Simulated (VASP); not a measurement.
# EuS (Fm-3m) in VASP: single point with PBEsol+U

Aim: the single point of EuS with PBEsol+U.

Everything below comes from runs of VASP 6.6.1. Logs are shortened: lines on timing, memory, paths and dates and some standing lists are left out, and cuts for length are marked.

## 1. The cell of the first run

Symmetry: Fm-3m, No. 225, cubic system. Conventional cell: a = 5.957 Å, b = 5.957 Å, c = 5.957 Å, α = 90.00°, β = 90.00°, γ = 90.00°. Eu (site symmetry m-3m) has 6 S at 2.98 Å within 3.9 Å. Within 3.9 Å of S (site symmetry m-3m) lie 6 Eu at 2.98 Å.

## 2. Single point, PBEsol+U, collinear spin, antiferromagnetic start

INCAR

```
PREC = Accurate
ENCUT = 600
EDIFF = 1E-6
ISMEAR = 0
SIGMA = 0.05
LREAL = F
LASPH = T
NELM = 200
ALGO = Normal
ISIF = 2
LWAVE = F
LCHARG = F
ISPIN = 2
MAGMOM = -7 7 0 0
LORBIT = 11
LMAXMIX = 6
LDAU = T
LDAUTYPE = 2
LDAUL = 3 -1
LDAUU = 6 0
LDAUJ = 0 0
LDAUPRINT = 1
GGA = PS
NBANDS = 35
GGA_COMPAT = F
```

KPOINTS

```
Automatic mesh
0
Gamma
  9 9 9
```

POSCAR

```
EuS
1.0
    2.9785000000      0.0000000000     -2.9785000000
    2.9785000000     -2.9785000000      0.0000000000
   -2.9785000000     -2.9785000000     -5.9570000000
Eu S
2 2
Direct
    0.0000000000      0.5000000000      0.5000000000
    0.0000000000      0.0000000000      0.0000000000
    0.5000000000      0.2500000000      0.7500000000
    0.5000000000      0.7500000000      0.2500000000
```

Potentials or basis: VASP PAW PBE potentials, release 64 (Eu, S).

The run is started by

```sh
$ cat potpaw_PBE.64/Eu/POTCAR potpaw_PBE.64/S/POTCAR > POTCAR
$ mpirun -np 1 vasp_std > vasp.out
```

OUTCAR:

```text
PREC = Accurate
   ENCUT = 600
   EDIFF = 1E-6
   ISMEAR = 0
   LREAL = F
   LASPH = T
   NELM = 200
   ISIF = 2
   ISPIN = 2
   LORBIT = 11
   GGA = PS

 ion  position               nearest neighbor table
   1  0.000  0.500  0.500-   3 2.98   4 2.98   4 2.98   3 2.98   3 2.98   4 2.98
   2  0.000  0.000  0.000-   3 2.98   4 2.98   3 2.98   4 2.98   3 2.98   4 2.98
   3  0.500  0.250  0.750-   1 2.98   2 2.98   1 2.98   2 2.98   1 2.98   2 2.98
   4  0.500  0.750  0.250-   1 2.98   2 2.98   2 2.98   1 2.98   1 2.98   2 2.98

  LATTYP: Found a trigonal (rhomboedric) cell.
 ALAT       =     7.2958051989
 COS(alpha) =     0.8333333333

  Lattice vectors:

 A1 = (  -2.9785000000,  -5.9570000000,  -2.9785000000)
 A2 = (  -5.9570000000,  -2.9785000000,  -2.9785000000)
 A3 = (  -2.9785000000,  -2.9785000000,  -5.9570000000)

Analysis of symmetry for initial positions (statically):
=====================================================================
 Subroutine PRICEL returns following result:

  LATTYP: Found a face centered cubic cell.
 ALAT       =     5.9570000000
[... 12 lines left out ...]
 Subroutine GETGRP returns: Found 12 space group operations
 (whereof 12 operations were pure point group operations)
 out of a pool of 12 trial point group operations.

The static configuration has the point symmetry D_3d.

Analysis of symmetry for dynamics (positions and initial velocities):
=====================================================================
 Subroutine PRICEL returns following result:

  LATTYP: Found a face centered cubic cell.
 ALAT       =     5.9570000000
[... 12 lines left out ...]
 Subroutine GETGRP returns: Found 12 space group operations
 (whereof 12 operations were pure point group operations)
 out of a pool of 12 trial point group operations.

The dynamic configuration has the point symmetry D_3d.

Analysis of structural, dynamic, and magnetic symmetry:
[... 242 lines left out ...]
  o =  0.9743  v = -0.4531  0.1211 -0.3510  0.5731 -0.3510 -0.0000  0.4531  0.0000  0.0000  0.0000  0.0000  0.0000  0.0000  0.0000      0.0000  0.0000  0.0000  0.0000  0.0000  0.0000  0.0000  0.0000  0.0000  0.0000  0.0000  0.0000  0.0000  0.0000
  o =  0.9745  v = -0.0553 -0.9926 -0.0428  0.0699 -0.0428 -0.0000  0.0553  0.0000  0.0000  0.0000  0.0000  0.0000  0.0000  0.0000      0.0000  0.0000  0.0000  0.0000  0.0000  0.0000  0.0000  0.0000  0.0000  0.0000  0.0000  0.0000  0.0000  0.0000
  o =  0.9755  v = -0.3536  0.0000  0.4564 -0.0000 -0.4564  0.5774 -0.3536  0.0000  0.0000  0.0000  0.0000  0.0000  0.0000  0.0000      0.0000  0.0000  0.0000  0.0000  0.0000  0.0000  0.0000  0.0000  0.0000  0.0000  0.0000  0.0000  0.0000  0.0000
  o =  0.9759  v = -0.0958  0.0000  0.2924  0.0173 -0.4552 -0.7990 -0.2438  0.0000  0.0000  0.0000  0.0000  0.0000  0.0000  0.0000      0.0000  0.0000  0.0000  0.0000  0.0000  0.0000  0.0000  0.0000  0.0000  0.0000  0.0000  0.0000  0.0000  0.0000
  o =  0.9759  v =  0.4938 -0.0000 -0.5728  0.1093 -0.4543  0.1267 -0.4400  0.0000  0.0000  0.0000  0.0000  0.0000  0.0000  0.0000      0.0000  0.0000  0.0000  0.0000  0.0000  0.0000  0.0000  0.0000  0.0000  0.0000  0.0000  0.0000  0.0000  0.0000

 number of electron      46.0000001 magnetization       0.0000000

 Free energy of the ion-electron system (eV)
  ---------------------------------------------------
  ext. energy  EPLUGINS =         0.00000000
  ---------------------------------------------------
  free energy    TOTEN  =       -39.35035188 eV

  energy without entropy =      -39.35035188  energy(sigma->0) =      -39.35035188

 E-fermi :   3.1009     XC(G=0):  -9.7612

 val. band max:        2.8977514563   @ k =   0.0000   0.0000   0.0000
 cond. band min:       3.7007798175   @ k =  -0.4444   0.0000   0.1111
 fundamental gap:      0.8030283612
 Fermi energy:         3.1009485683

 spin component 1

 k-point     1 :       0.0000    0.0000    0.0000
  band No.  band energies     occupation
      1     -36.4770      1.00000
      2     -33.3608      1.00000
      3     -15.5803      1.00000
      4     -15.3818      1.00000
      5     -15.3818      1.00000
      6     -13.3715      1.00000
[... 1817 lines left out ...]
     34      10.1194      0.00000
     35      10.6329      0.00000

 [... further k-points ...]

------------------------ aborting loop because EDIFF is reached ----------------------------------------

  FORCE on cell =-STRESS in cart. coord.  units (eV):
  Direction    XX          YY          ZZ          XY          YZ          ZX
  --------------------------------------------------------------------------------------
  -------------------------------------------------------------------------------------
  Total       -1.0961930     -1.0961930     -1.0961930      0.0214896      0.0214896      0.0214896
  in kB      -16.6167004    -16.6167004    -16.6167004      0.3257507      0.3257507      0.3257507
  external PRESSURE =     -16.6167004 kB  Pullay stress =       0.0000000 kB

 VOLUME and BASIS-vectors are now :
 -----------------------------------------------------------------------------
  energy-cutoff  :      600.00
  volume of cell :      105.69
      direct lattice vectors                 reciprocal lattice vectors
     2.978500000  0.000000000 -2.978500000     0.167869733  0.167869733 -0.167869733
     2.978500000 -2.978500000  0.000000000     0.083934867 -0.251804600  0.083934867
    -2.978500000 -2.978500000 -5.957000000    -0.083934867 -0.083934867 -0.083934867

 POSITION                                       TOTAL-FORCE (eV/Angst)
 -----------------------------------------------------------------------------------
      0.00000     -2.97850     -2.97850         0.000000     -0.000000      0.000000
      0.00000      0.00000      0.00000        -0.000000     -0.000000     -0.000000
      0.00000     -2.97850     -5.95700        -0.000000      0.000000     -0.000000
      2.97850     -2.97850     -2.97850         0.000000     -0.000000     -0.000000
 -----------------------------------------------------------------------------------
    total drift:                               -0.000000     -0.000000     -0.000000

  FREE ENERGIE OF THE ION-ELECTRON SYSTEM (eV)
  ---------------------------------------------------
  free  energy   TOTEN  =       -39.3503518800 eV

  energy  without entropy=      -39.3503518800  energy(sigma->0) =      -39.35035188

 total charge

# of ion       s       p       d       f       tot
--------------------------------------------------
    1        2.025   5.756   0.247   6.825  14.853
    2        2.025   5.756   0.247   6.825  14.853
    3        1.312   2.421   0.000   0.000   3.733
    4        1.312   2.421   0.000   0.000   3.733
--------------------------------------------------
tot          6.675  16.355   0.493  13.649  37.173

 magnetization (x)

# of ion       s       p       d       f       tot
--------------------------------------------------
    1        0.012   0.103  -0.040  -6.806  -6.731
    2       -0.012  -0.103   0.040   6.806   6.731
    3        0.000   0.000   0.000   0.000   0.000
    4        0.000   0.000   0.000   0.000   0.000
--------------------------------------------------
tot          0.000   0.000  -0.000  -0.000  -0.000
```

OSZICAR:

```text
N       E                     dE             d eps       ncg     rms          rms(c)
DAV:   1     0.440189631429E+03    0.44019E+03   -0.17426E+04 15792   0.596E+03
DAV:   2     0.101920342113E+03   -0.33827E+03   -0.28599E+03 16833   0.563E+02
DAV:   3    -0.123822493559E+02   -0.11430E+03   -0.10994E+03 18097   0.261E+02
[... 10 lines left out ...]
DAV:  14    -0.393502098644E+02   -0.12242E-03   -0.99650E-04 18640   0.149E-01    0.598E-01
DAV:  15    -0.393503119007E+02   -0.10204E-03   -0.59533E-04 20811   0.161E-01    0.381E-01
DAV:  16    -0.393503428206E+02   -0.30920E-04   -0.15181E-04 20037   0.136E-01    0.304E-01
DAV:  17    -0.393503491551E+02   -0.63345E-05   -0.51648E-05 19702   0.615E-02    0.173E-01
DAV:  18    -0.393503512962E+02   -0.21410E-05   -0.21925E-05 20456   0.363E-02    0.153E-01
DAV:  19    -0.393503518800E+02   -0.58381E-06   -0.56031E-06 14622   0.181E-02
   1 F= -.39350352E+02 E0= -.39350352E+02  d E =-.545734E-11  mag=     0.0000
```

Run time: 14 min. Hardware: 1 thread of AMD EPYC 9R45 (Zen 5), shared host; peak memory 0.72 GiB.

What came out:

| Quantity | Value |
| --- | --- |
| Free energy | -39.3504 eV |
| Pressure | -1.7 GPa |
| Band gap on the k mesh | 0.80 eV |
| Net moment | 0.00 μB per cell |
| Site moments | Eu -6.73, +6.73; S +0.00 μB |
| Valence electrons inside the program's atomic spheres | Eu 14.85; S 3.73 |

Levels at points of the mesh, in eV from the valence-band top:
Spin up:
```csv
k point,band 21,band 22,band 23,band 24,band 25,band 26
"(0.00, 0.00, 0.00)",-0.02,0.00,0.00,2.31,2.76,2.76
```
Spin down:
| k point | band 19 | band 20 | band 21 | band 22 | band 23 | band 24 | band 25 | band 26 | band 27 | band 28 |
| --- | --- | --- | --- | --- | --- | --- | --- | --- | --- | --- |
| (0.00, 0.00, 0.00) | -0.37 | -0.31 | -0.02 | 0.00 | 0.00 | 2.31 | 2.76 | 2.76 | 2.76 | 3.72 |

Eigenvalues of the final occupation matrices:
```csv
site,spin,trace,eigenvalues
site 1 f,1,0.01,0.00 0.00 0.00 0.00 0.00 0.00 0.00
site 1 f,2,6.82,0.97 0.97 0.97 0.97 0.98 0.98 0.98
site 2 f,1,6.82,0.97 0.97 0.97 0.97 0.98 0.98 0.98
site 2 f,2,0.01,0.00 0.00 0.00 0.00 0.00 0.00 0.00
```

Caveat: the antiferromagnetic order is the one typed at the start, and another may lie lower; the PAW data sets were made with another functional, which shifts forces and pressure a little; spin-orbit coupling is left out, which moves the levels of the heavy elements; an odd mesh through Γ misses points on the zone boundary, where band edges can lie. The state reached can hang on the start; a lower one may exist.
